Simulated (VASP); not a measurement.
CeSi3Ir, 5 atoms in the cell. The structure is tetragonal, space group I4mm (No. 107). Conventional cell: a = 4.238 Å, b = 4.238 Å, c = 9.840 Å, α = 90.00°, β = 90.00°, γ = 90.00°. Ir (site symmetry 4mm) has 5 Si at 2.36 to 2.38 Å as nearest neighbours. Around Ce (site symmetry 4mm) lie 12 Si at 3.11 to 3.37 Å and 5 Ir at 3.37 Å. Si (site symmetry 2mm) has 2 Ir at 2.38 Å and 2 Si at 2.58 Å as nearest neighbours. Around Si (site symmetry 4mm) lie 1 Ir at 2.36 Å and 4 Si at 2.58 Å. The cell is a database's computed one.

| Item | Value |
| --- | --- |
| Program | VASP 6.6.1 |
| Task | single point |
| Functional | PBE |
| Potentials or basis | VASP PAW PBE potentials, release 64 (Ir, Ce, Si) |
| Cutoff | 520 eV |
| k mesh | 9 × 9 × 9 |
| Occupations | fermi-dirac, width 0.05 eV |
| Spin | collinear spin, ferromagnetic start |
| Starting moments | [0.6, 1.0, 0.0, 0.0, 0.0] μB |
| Further INCAR settings | ALGO = Normal; EDIFF = 1e-07; NBANDS = 28 |

Potentials or basis: VASP PAW PBE potentials, release 64 (Ir, Ce, Si).

Command:

```bash
$ cat potpaw_PBE.64/Ir/POTCAR potpaw_PBE.64/Ce/POTCAR potpaw_PBE.64/Si/POTCAR > POTCAR
$ mpirun -np 1 vasp_std > vasp.out
```

Hardware: 1 thread of Intel(R) Xeon(R) 6975P-C (Granite Rapids), on a shared host.

**Question.** Estimate the wall time of this run.

**Answer.** Run time: 8.6 min on 1 thread of Intel(R) Xeon(R) 6975P-C (Granite Rapids), on a shared host, peak memory 0.63 GiB. Counts: scf iterations 20, k points 75.
